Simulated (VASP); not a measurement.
# SrCd (Pmmm) in VASP: a series of runs, part 2 of 2

VASP 6.6.1.

## 4. Single point, PBEsol (strain +0.0375 x Voigt [1, -1, 0, 0, 0, 0])

INCAR

```
PREC = Accurate
ENCUT = 520
EDIFF = 1E-7
ISMEAR = 0
SIGMA = 0.15
LREAL = F
LASPH = T
NELM = 60
ALGO = Fast
ISIF = 2
LWAVE = F
LCHARG = F
GGA = PS
NBANDS = 18
```

KPOINTS

```
regular mesh
0
Gamma
  12 12 12
```

POSCAR

```
SrCd
1.0
    4.1531125000      0.0000000000      0.0000000000
    0.0000000000      3.8528875000      0.0000000000
    0.0000000000      0.0000000000      4.0030000000
Sr Cd
1 1
Direct
    0.5000000000      0.5000000000      0.5000000000
    0.0000000000      0.0000000000      0.0000000000
```

Potentials or basis: VASP PAW PBE potentials, release 64 (Sr_sv, Cd).

On the command line:

```
$ cat potpaw_PBE.64/Sr_sv/POTCAR potpaw_PBE.64/Cd/POTCAR > POTCAR
$ mpirun -np 1 vasp_std > vasp.out
```

OUTCAR:

```text
PREC = Accurate
   ENCUT = 520
   EDIFF = 1E-7
   ISMEAR = 0
   LREAL = F
   LASPH = T
   NELM = 60
   ISIF = 2
   GGA = PS

 ion  position               nearest neighbor table
   1  0.500  0.500  0.500-   2 3.47   2 3.47   2 3.47   2 3.47   2 3.47   2 3.47   2 3.47   2 3.47

   2  0.000  0.000  0.000-   1 3.47   1 3.47   1 3.47   1 3.47   1 3.47   1 3.47   1 3.47   1 3.47

  LATTYP: Found a simple orthorhombic cell.
 ALAT       =     3.8528875000
 B/A-ratio  =     1.0389610390
 C/A-ratio  =     1.0779220779

  Lattice vectors:

 A1 = (   0.0000000000,   3.8528875000,   0.0000000000)
 A2 = (   0.0000000000,   0.0000000000,   4.0030000000)
 A3 = (   4.1531125000,   0.0000000000,   0.0000000000)

Analysis of symmetry for initial positions (statically):
=====================================================================
 Subroutine PRICEL returns:
 Original cell was already a primitive cell.

 Routine SETGRP: Setting up the symmetry group for a
 simple orthorhombic supercell.

 Subroutine GETGRP returns: Found  8 space group operations
 (whereof  8 operations were pure point group operations)
 out of a pool of  8 trial point group operations.

The static configuration has the point symmetry D_2h.

Analysis of symmetry for dynamics (positions and initial velocities):
=====================================================================
 Subroutine PRICEL returns:
 Original cell was already a primitive cell.

 Routine SETGRP: Setting up the symmetry group for a
 simple orthorhombic supercell.

 Subroutine GETGRP returns: Found  8 space group operations
 (whereof  8 operations were pure point group operations)
 out of a pool of  8 trial point group operations.

The dynamic configuration has the point symmetry D_2h.
[... 112 lines left out ...]
   EMIN   =  10.00;   EMAX   =-10.00  energy-range for DOS
   EFERMI =   0.00;   METHOD = LEGACY
   ISMEAR =     0;   SIGMA  =   0.15  broadening in eV -4-tet -1-fermi 0-gaus
   EFERMI_NEDOS =   21; number of points for ismear=-14 and -15
   IALGO  =     68    algorithm
   IMIX   =      4    mixing-type and parameters
     AMIX     =   0.40;   BMIX     =  1.00
     AMIX_MAG =   1.60;   BMIX_MAG =  1.00
  volume/ion in A,a.u.               =      32.03       216.13
  Fermi-wavevector in a.u.,A,eV,Ry     =   1.146482  2.166537 17.883779  1.314421
  Thomas-Fermi vector in A             =   2.283166
   LORBIT       =      0    0 simple, 1 ext, 2 COOP (PROOUT), +10 PAW based schemes
   GGA     = PS    functional components
   LHFCALC =     F    Hartree Fock is set to
   AEXX    =    0.0000 exact exchange contribution
   IVDW    =     0    specifies the selected vdW correction
   LEPSILON=     F    determine dielectric tensor
   LRPA    =     F    only Hartree local field effects (RPA)
 non-spin polarized calculation
 RMM-DIIS sequential band-by-band and
 Gauss-broadening in eV      SIGMA  =   0.15
  energy-cutoff  :      520.00
  volume of cell :       64.05
 maximum number of plane-waves:      1744
 NGX is ok and might be reduce to    32
   NGX = 15   NGY = 15   NGZ = 15

 number of electron      22.0000001 magnetization

 Free energy of the ion-electron system (eV)
  ---------------------------------------------------
  ext. energy  EPLUGINS =         0.00000000
  ---------------------------------------------------
  free energy    TOTEN  =        -3.67369890 eV

  energy without entropy =       -3.65762741  energy(sigma->0) =       -3.66566315

 E-fermi :   2.1559     XC(G=0):  -9.2921

 val. band max:        2.1510471989   @ k =   0.0833   0.0833   0.2500
 cond. band min:       2.1603093135   @ k =   0.3333   0.2500   0.3333
 fundamental gap:      0.0092621146
 Fermi energy:         2.1559206931

 k-point     1 :       0.0000    0.0000    0.0000
  band No.  band energies     occupation
      1     -33.5260      2.00000
      2     -15.5042      2.00000
      3     -15.4817      2.00000
      4     -15.4559      2.00000
      5      -6.4626      2.00000
      6      -6.4413      2.00000
[... 481 lines left out ...]
      5      -6.4068      2.00000
      6      -6.3384      2.00000
[... 10 lines left out ...]
     17       7.8150      0.00000
     18       9.6584      0.00000

 [... further k-points ...]

------------------------ aborting loop because EDIFF is reached ----------------------------------------

  FORCE on cell =-STRESS in cart. coord.  units (eV):
  Direction    XX          YY          ZZ          XY          YZ          ZX
  --------------------------------------------------------------------------------------
  -------------------------------------------------------------------------------------
  Total       -0.4028531      0.1371590     -0.2214473      0.0000000      0.0000000      0.0000000
  in kB      -10.0765468      3.4307515     -5.5390511      0.0000000      0.0000000      0.0000000
  external PRESSURE =      -4.0616155 kB  Pullay stress =       0.0000000 kB

 VOLUME and BASIS-vectors are now :
 -----------------------------------------------------------------------------
  energy-cutoff  :      520.00
  volume of cell :       64.05
      direct lattice vectors                 reciprocal lattice vectors
     4.153112500  0.000000000  0.000000000     0.240783268  0.000000000  0.000000000
     0.000000000  3.852887500  0.000000000     0.000000000  0.259545601  0.000000000
     0.000000000  0.000000000  4.003000000     0.000000000  0.000000000  0.249812641

 POSITION                                       TOTAL-FORCE (eV/Angst)
 -----------------------------------------------------------------------------------
      2.07656      1.92644      2.00150         0.000000      0.000000      0.000000
      0.00000      0.00000      0.00000         0.000000      0.000000      0.000000
 -----------------------------------------------------------------------------------
    total drift:                                0.000000      0.000000     -0.000000

  FREE ENERGIE OF THE ION-ELECTRON SYSTEM (eV)
  ---------------------------------------------------
  free  energy   TOTEN  =        -3.6736988978 eV

  energy  without entropy=       -3.6576274113  energy(sigma->0) =       -3.66566315
```

OSZICAR:

```text
N       E                     dE             d eps       ncg     rms          rms(c)
DAV:   1     0.134913723978E+03    0.13491E+03   -0.11314E+04 12500   0.113E+03
DAV:   2     0.284047287098E+01   -0.13207E+03   -0.12833E+03 13406   0.283E+02
DAV:   3    -0.372688748662E+01   -0.65674E+01   -0.65278E+01 20982   0.548E+01
DAV:   4    -0.384228220231E+01   -0.11539E+00   -0.11522E+00 15086   0.487E+00
DAV:   5    -0.384389980499E+01   -0.16176E-02   -0.16169E-02 16778   0.455E-01    0.173E+01
RMM:   6    -0.368071835622E+01    0.16318E+00   -0.50519E-01 12793   0.513E+00    0.929E+00
RMM:   7    -0.367461313126E+01    0.61052E-02   -0.77237E-02 13920   0.174E+00    0.147E+00
RMM:   8    -0.367352750547E+01    0.10856E-02   -0.12412E-02 15574   0.103E+00    0.222E-01
RMM:   9    -0.367362843221E+01   -0.10093E-03   -0.19686E-03 16909   0.282E-01    0.676E-02
RMM:  10    -0.367366656307E+01   -0.38131E-04   -0.43661E-04 17941   0.134E-01    0.286E-02
RMM:  11    -0.367369229965E+01   -0.25737E-04   -0.12348E-04 19090   0.519E-02    0.290E-02
RMM:  12    -0.367369588598E+01   -0.35863E-05   -0.47901E-05 19359   0.323E-02    0.391E-03
RMM:  13    -0.367369738329E+01   -0.14973E-05   -0.14139E-05 20536   0.154E-02    0.294E-03
RMM:  14    -0.367369859601E+01   -0.12127E-05   -0.80084E-06 18999   0.914E-03    0.743E-04
RMM:  15    -0.367369868913E+01   -0.93120E-07   -0.22461E-06 16380   0.497E-03    0.329E-04
RMM:  16    -0.367369883423E+01   -0.14510E-06   -0.80310E-07 13478   0.302E-03    0.322E-04
RMM:  17    -0.367369889778E+01   -0.63545E-07   -0.34054E-07 11783   0.205E-03
   1 F= -.36736989E+01 E0= -.36656632E+01  d E =-.160715E-01
```

It took 9.9 min on 1 thread of Intel Xeon 8259CL, shared host; peak memory 0.51 GiB.

Results:

```
Free energy            : -3.6737 eV
Pressure               : -0.4 GPa
Band gap on the k mesh : zero (bands 11 and 12 overlap by 2.02 eV)
```

Stress tensor (GPa, compression positive):
```
-1.01  0.00  0.00
 0.00  0.34  0.00
 0.00  0.00 -0.55
```

Caveat: the cell differs from its parent crystal (strain +0.0375 x Voigt [1, -1, 0, 0, 0, 0]); the PAW data sets were made with another functional, which shifts forces and pressure a little.

## 5. Summary

```tsv
cell	further INCAR settings	gap on the mesh (eV)	pressure (GPa)
a = 3.703, b = 4.303, c = 4.003 Å, 2 atoms	ALGO = Fast; EDIFF = 1e-06; NBANDS = 18	none	-0.3
a = 4.228, b = 3.778, c = 4.003 Å, 2 atoms	ALGO = Fast; EDIFF = 1e-06; NBANDS = 18	none	-0.4
a = 4.153, b = 3.853, c = 4.003 Å, 2 atoms	ALGO = Fast; EDIFF = 1e-07; NBANDS = 18	none	-0.4
```

Alike in all rows: task single point; level PBEsol; potentials or basis VASP PAW PBE potentials, release 64 (Sr_sv, Cd); no spin polarisation; k mesh 12 × 12 × 12; cutoff (eV) 520; smearing gaussian 0.15 eV.

Caveats: the PAW data sets were made with another functional, which shifts forces and pressure a little.

Absolute energies hang on the potentials; compare differences alone.
